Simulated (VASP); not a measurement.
# NaCa3 (I4/mmm) in VASP: further runs

NaCa3 is run at these levels: r2SCAN; tasks: single point.

Program: VASP 6.6.1. These are calculated values, not measurements. Logs are shortened: lines on timing, memory, paths and dates and some standing lists are left out, and cuts for length are marked.

## Step 1: The cell of the first run

Symmetry: I4/mmm, No. 139, tetragonal system. The conventional cell has a = 5.426 Å, b = 5.426 Å, c = 11.473 Å, α = 90.00°, β = 90.00°, γ = 90.00°. Within 5.0 Å of Na (site symmetry 4/mmm) lie 12 Ca at 3.84 to 3.95 Å. Ca (site symmetry -4m2) has 8 Ca at 3.84 to 3.95 Å and 4 Na at 3.95 Å within 5.0 Å. Ca (site symmetry 4/mmm) has 4 Na at 3.84 Å and 8 Ca at 3.95 Å within 5.0 Å.

## Step 2: Single point, r2SCAN

File POSCAR:

```
NaCa3
1.0
   -2.7130700000      2.7130700000      5.7366300000
    2.7130700000     -2.7130700000      5.7366300000
    2.7130700000      2.7130700000     -5.7366300000
Na Ca
1 3
Direct
    0.0000000000      0.0000000000      0.0000000000
    0.7500000000      0.2500000000      0.5000000000
    0.2500000000      0.7500000000      0.5000000000
    0.5000000000      0.5000000000      0.0000000000
```

File INCAR.step1:

```
SYSTEM = NaCa3
ALGO = Normal
EDIFF = 1E-4
ENCUT = 520
GGA = PE
ISMEAR = -1
LASPH = .TRUE.
LCHARG = .FALSE.
LREAL = .FALSE.
LWAVE = .TRUE.
NBANDS = 26
NELM = 80
PREC = Accurate
SIGMA = 0.15
```

File INCAR.step2:

```
SYSTEM = NaCa3
ALGO = Normal
EDIFF = 1E-7
ENCUT = 520
ISIF = 2
ISMEAR = -1
ISTART = 1
LASPH = .TRUE.
LCHARG = .FALSE.
LMIXTAU = .TRUE.
LREAL = .FALSE.
LWAVE = .FALSE.
METAGGA = R2SCAN
NBANDS = 26
NELM = 80
PREC = Accurate
SIGMA = 0.15
```

File KPOINTS:

```
k-points
0
G
  5 5 5
  0 0 0
```

Potentials or basis: VASP PAW PBE potentials, release 64 (Na_pv, Ca_sv).

Started as:

```
> cat potpaw_PBE.64/Na_pv/POTCAR potpaw_PBE.64/Ca_sv/POTCAR > POTCAR
> cp INCAR.step1 INCAR
> mpirun -np 1 vasp_std > vasp.out
> cp INCAR.step2 INCAR
> mpirun -np 1 vasp_std > vasp.out
```

OUTCAR:

```text
SYSTEM = NaCa3
   EDIFF = 1E-7
   ENCUT = 520
   ISIF = 2
   ISMEAR = -1
   ISTART = 1
   LASPH = .TRUE.
   LREAL = .FALSE.
   METAGGA = R2SCAN
   NELM = 80
   PREC = Accurate

 ion  position               nearest neighbor table
   1  0.000  0.000  0.000-
   2  0.750  0.250  0.500-
   3  0.250  0.750  0.500-
   4  0.500  0.500  0.000-

  LATTYP: Found a body centered tetragonal cell.
 ALAT       =     5.4261400000
 C/A-ratio  =     2.1144423107

  Lattice vectors:

 A1 = (  -2.7130700000,   2.7130700000,   5.7366300000)
 A2 = (   2.7130700000,  -2.7130700000,   5.7366300000)
 A3 = (   2.7130700000,   2.7130700000,  -5.7366300000)

Analysis of symmetry for initial positions (statically):
=====================================================================
 Subroutine PRICEL returns:
 Original cell was already a primitive cell.

 Routine SETGRP: Setting up the symmetry group for a
 body centered tetragonal supercell.

 Subroutine GETGRP returns: Found 16 space group operations
 (whereof 16 operations were pure point group operations)
 out of a pool of 16 trial point group operations.

The static configuration has the point symmetry D_4h.

Analysis of symmetry for dynamics (positions and initial velocities):
=====================================================================
 Subroutine PRICEL returns:
 Original cell was already a primitive cell.

 Routine SETGRP: Setting up the symmetry group for a
 body centered tetragonal supercell.

 Subroutine GETGRP returns: Found 16 space group operations
 (whereof 16 operations were pure point group operations)
 out of a pool of 16 trial point group operations.

The dynamic configuration has the point symmetry D_4h.

 Subroutine INISYM returns: Found 16 space group operations
 (whereof 16 operations are pure point group operations),
 and found     1 'primitive' translations

----------------------------------------------------------------------------------------

                                     Primitive cell

  volume of cell :     168.9036

  direct lattice vectors                    reciprocal lattice vectors
    -2.713070000  2.713070000  5.736630000     0.000000000  0.184293070  0.087159186
     2.713070000 -2.713070000  5.736630000     0.184293070  0.000000000  0.087159186
     2.713070000  2.713070000 -5.736630000     0.184293070  0.184293070  0.000000000

  length of vectors
     6.901479653  6.901479653  6.901479653     0.203864316  0.203864316  0.260629759

  position of ions in fractional coordinates (direct lattice)
     0.000000000  0.000000000  0.000000000
     0.750000000  0.250000000  0.500000000
     0.250000000  0.750000000  0.500000000
     0.500000000  0.500000000  0.000000000

  ion indices of the primitive-cell ions
   primitive index   ion index
                 1           1
                 2           2
                 3           3
                 4           4

----------------------------------------------------------------------------------------

 KPOINTS: k-points

Automatic generation of k-mesh.
 Grid dimensions read from file:
 generate k-points for:    5    5    5

 Generating k-lattice:

  Cartesian coordinates                     Fractional coordinates (reciprocal lattice)
     0.000000000  0.036858614  0.017431837     0.200000000  0.000000000  0.000000000
     0.036858614  0.000000000  0.017431837     0.000000000  0.200000000  0.000000000
     0.036858614  0.036858614  0.000000000     0.000000000  0.000000000  0.200000000

  Length of vectors
     0.040772863  0.040772863  0.052125952

  Shift w.r.t. Gamma in fractional coordinates (k-lattice)
     0.000000000  0.000000000  0.000000000

 Subroutine IBZKPT returns following result:
 ===========================================

 Found     18 irreducible k-points:

 Following reciprocal coordinates:
            Coordinates               Weight
  0.000000  0.000000  0.000000      1.000000
  0.200000  0.000000  0.000000      8.000000
  0.400000  0.000000  0.000000      8.000000
  0.200000  0.200000  0.000000      8.000000
  0.400000  0.200000  0.000000     16.000000
 -0.400000  0.200000  0.000000     16.000000
[... 10 lines left out ...]
 -0.400000  0.400000  0.400000      4.000000
 -0.400000 -0.400000  0.400000      2.000000
   k-points           NKPTS =     18   k-points in BZ     NKDIM =     18   number of bands    NBANDS=     26
   number of dos      NEDOS =    301   number of ions     NIONS =      4
   total plane-waves  NPLWV = 157464
   dimension x,y,z NGX =    54 NGY =   54 NGZ =   54
   dimension x,y,z NGXF=   108 NGYF=  108 NGZF=  108
   ions per type =               1   3
   NGX,Y,Z   is equivalent  to a cutoff of  13.01, 13.01, 13.01 a.u.
   NGXF,Y,Z  is equivalent  to a cutoff of  26.02, 26.02, 26.02 a.u.
 SYSTEM =  NaCa3
   PREC   = accura    normal or accurate (medium, high low for compatibility)
   ISTART =      1    job   : 0-new  1-cont  2-samecut
   ICHARG =      0    charge: 1-file 2-atom 10-const
   ISPIN  =      1    spin polarized calculation?
   LNONCOLLINEAR =      F non collinear calculations
   LSORBIT =      F    spin-orbit coupling
   LASPH  =      T    aspherical Exc in radial PAW
   ENCUT  =  520.0 eV  38.22 Ry    6.18 a.u.  12.83 12.83 12.83*2*pi/ulx,y,z
   NELM   =     80;   NELMIN=  2; NELMDL=  0     # of ELM steps
   EDIFF  = 0.1E-06   stopping-criterion for ELM
   LREAL  =      F    real-space projection
   EDIFFG = 0.1E-05   stopping-criterion for IOM
   NSW    =      0    number of steps for IOM
   IBRION =     -1    ionic relax: 0-MD 1-quasi-New 2-CG
   NFREE  =      0    steps in history (QN), initial steepest desc. (CG)
   ISIF   =      2    stress and relaxation
   ISYM   =      2    0-nonsym 1-usesym 2-fastsym
   POTIM  = 0.5000    time-step for ionic-motion
   TEBEG  =    0.0;   TEEND  =   0.0 temperature during run
   PSTRESS=    0.0 pullay stress
   NELECT =      37.0000    total number of electrons
   NUPDOWN=      -1.0000    fix difference up-down
   EMIN   =  10.00;   EMAX   =-10.00  energy-range for DOS
   EFERMI =   0.00;   METHOD = LEGACY
   ISMEAR =    -1;   SIGMA  =   0.15  broadening in eV -4-tet -1-fermi 0-gaus
   EFERMI_NEDOS =   21; number of points for ismear=-14 and -15
   IALGO  =     38    algorithm
   IMIX   =      4    mixing-type and parameters
     AMIX     =   0.40;   BMIX     =  1.00
     AMIX_MAG =   1.60;   BMIX_MAG =  1.00
  volume/ion in A,a.u.               =      42.23       284.95
  Fermi-wavevector in a.u.,A,eV,Ry     =   0.986876  1.864925 13.251036  0.973924
  Thomas-Fermi vector in A             =   2.118289
   LORBIT       =      0    0 simple, 1 ext, 2 COOP (PROOUT), +10 PAW based schemes
   METAGGA = R2SCAN    functional components
   LHFCALC =     F    Hartree Fock is set to
   AEXX    =    0.0000 exact exchange contribution
   IVDW    =     0    specifies the selected vdW correction
   LEPSILON=     F    determine dielectric tensor
   LRPA    =     F    only Hartree local field effects (RPA)
 non-spin polarized calculation
  energy-cutoff  :      520.00
  volume of cell :      168.90
 maximum number of plane-waves:      4574
 NGX is ok and might be reduce to    54
   NGX = 25   NGY = 25   NGZ = 25

 number of electron      37.0000004 magnetization

 Free energy of the ion-electron system (eV)
  ---------------------------------------------------
  ext. energy  EPLUGINS =         0.00000000
  ---------------------------------------------------
  free energy    TOTEN  =       -24.50479693 eV

  energy without entropy =      -24.22928366  energy(sigma->0) =      -24.36704030

 E-fermi :   1.5171     XC(G=0):  -7.8498

 val. band max:        1.5134961423   @ k =   0.4000   0.2000   0.0000
 cond. band min:       1.5227056212   @ k =  -0.2000  -0.2000   0.2000
 fundamental gap:      0.0092094789
 Fermi energy:         1.5171158697

 k-point     1 :       0.0000    0.0000    0.0000
  band No.  band energies     occupation
      1     -42.5807      2.00000
      2     -42.5176      2.00000
      3     -42.5061      2.00000
      4     -23.8067      2.00000
      5     -23.8066      2.00000
      6     -23.7984      2.00000
[... 18 lines left out ...]
     25       2.8233      0.00033
     26       4.3730      0.00000

 k-point     2 :       0.2000    0.0000    0.0000
  band No.  band energies     occupation
      1     -42.5806      2.00000
      2     -42.5166      2.00000
      3     -42.5073      2.00000
      4     -23.8067      2.00000
      5     -23.8066      2.00000
      6     -23.7983      2.00000
[... 18 lines left out ...]
     25       3.0523      0.00007
     26       4.4307      0.00000

 k-point     3 :       0.4000    0.0000    0.0000
  band No.  band energies     occupation
      1     -42.5803      2.00000
      2     -42.5138      2.00000
      3     -42.5102      2.00000
      4     -23.8068      2.00000
      5     -23.8064      2.00000
      6     -23.7983      2.00000
[... 18 lines left out ...]
     25       3.6055      0.00000
     26       3.9230      0.00000

 k-point     4 :       0.2000    0.2000    0.0000
  band No.  band energies     occupation
      1     -42.5804      2.00000
      2     -42.5158      2.00000
      3     -42.5082      2.00000
      4     -23.8069      2.00000
      5     -23.8065      2.00000
      6     -23.7983      2.00000
[... 18 lines left out ...]
     25       3.3420      0.00001
     26       4.1190      0.00000
[... 322 lines left out ...]
      1     -42.5805      2.00000
      2     -42.5178      2.00000
      3     -42.5061      2.00000
      4     -23.8067      2.00000
      5     -23.8066      2.00000
      6     -23.7983      2.00000
[... 18 lines left out ...]
     25       2.9105      0.00018
     26       4.4305      0.00000

 k-point    17 :      -0.4000    0.4000    0.4000
  band No.  band energies     occupation
      1     -42.5802      2.00000
      2     -42.5170      2.00000
      3     -42.5073      2.00000
      4     -23.8067      2.00000
      5     -23.8066      2.00000
      6     -23.7981      2.00000
[... 18 lines left out ...]
     25       3.8082      0.00000
     26       3.8671      0.00000

 k-point    18 :      -0.4000   -0.4000    0.4000
  band No.  band energies     occupation
      1     -42.5802      2.00000
      2     -42.5181      2.00000
      3     -42.5061      2.00000
      4     -23.8067      2.00000
      5     -23.8066      2.00000
      6     -23.7981      2.00000
[... 18 lines left out ...]
     25       3.6241      0.00000
     26       4.1756      0.00000

------------------------ aborting loop because EDIFF is reached ----------------------------------------

  FORCE on cell =-STRESS in cart. coord.  units (eV):
  Direction    XX          YY          ZZ          XY          YZ          ZX
  --------------------------------------------------------------------------------------
  -------------------------------------------------------------------------------------
  Total        0.0467193      0.0467193     -0.0861473      0.0000000      0.0000000      0.0000000
  in kB        0.4431679      0.4431679     -0.8171721      0.0000000      0.0000000      0.0000000
  external PRESSURE =       0.0230546 kB  Pullay stress =       0.0000000 kB

 VOLUME and BASIS-vectors are now :
 -----------------------------------------------------------------------------
  energy-cutoff  :      520.00
  volume of cell :      168.90
      direct lattice vectors                 reciprocal lattice vectors
    -2.713070000  2.713070000  5.736630000     0.000000000  0.184293070  0.087159186
     2.713070000 -2.713070000  5.736630000     0.184293070  0.000000000  0.087159186
     2.713070000  2.713070000 -5.736630000     0.184293070  0.184293070  0.000000000

 POSITION                                       TOTAL-FORCE (eV/Angst)
 -----------------------------------------------------------------------------------
      0.00000      0.00000      0.00000         0.000000      0.000000     -0.000000
      0.00000      2.71307      2.86831        -0.000000      0.000000      0.000000
      2.71307      0.00000      2.86831         0.000000     -0.000000     -0.000000
      0.00000      0.00000      5.73663        -0.000000      0.000000     -0.000000
 -----------------------------------------------------------------------------------
    total drift:                                0.000000      0.000000      0.000000

  FREE ENERGIE OF THE ION-ELECTRON SYSTEM (eV)
  ---------------------------------------------------
  free  energy   TOTEN  =       -24.5047969284 eV

  energy  without entropy=      -24.2292836632  energy(sigma->0) =      -24.36704030
```

Wall time 7.1 min (1 thread of Intel Xeon 6975P-C (Granite Rapids), shared host); peak memory 0.45 GiB.

Results:

```
Free energy            : -24.5048 eV
Pressure               : 0.0 GPa
Band gap on the k mesh : zero (an odd number of electrons rules out a gap without spin polarisation)
```

Stress tensor (GPa, compression positive):
```
 0.04  0.00  0.00
 0.00  0.04  0.00
 0.00  0.00 -0.08
```

Caveat: the PAW data sets were made with another functional, which shifts forces and pressure a little.

(Part 1 of 2 ends here.)

The gap in the log of VASP goes by the Fermi energy; the results here count the filled bands.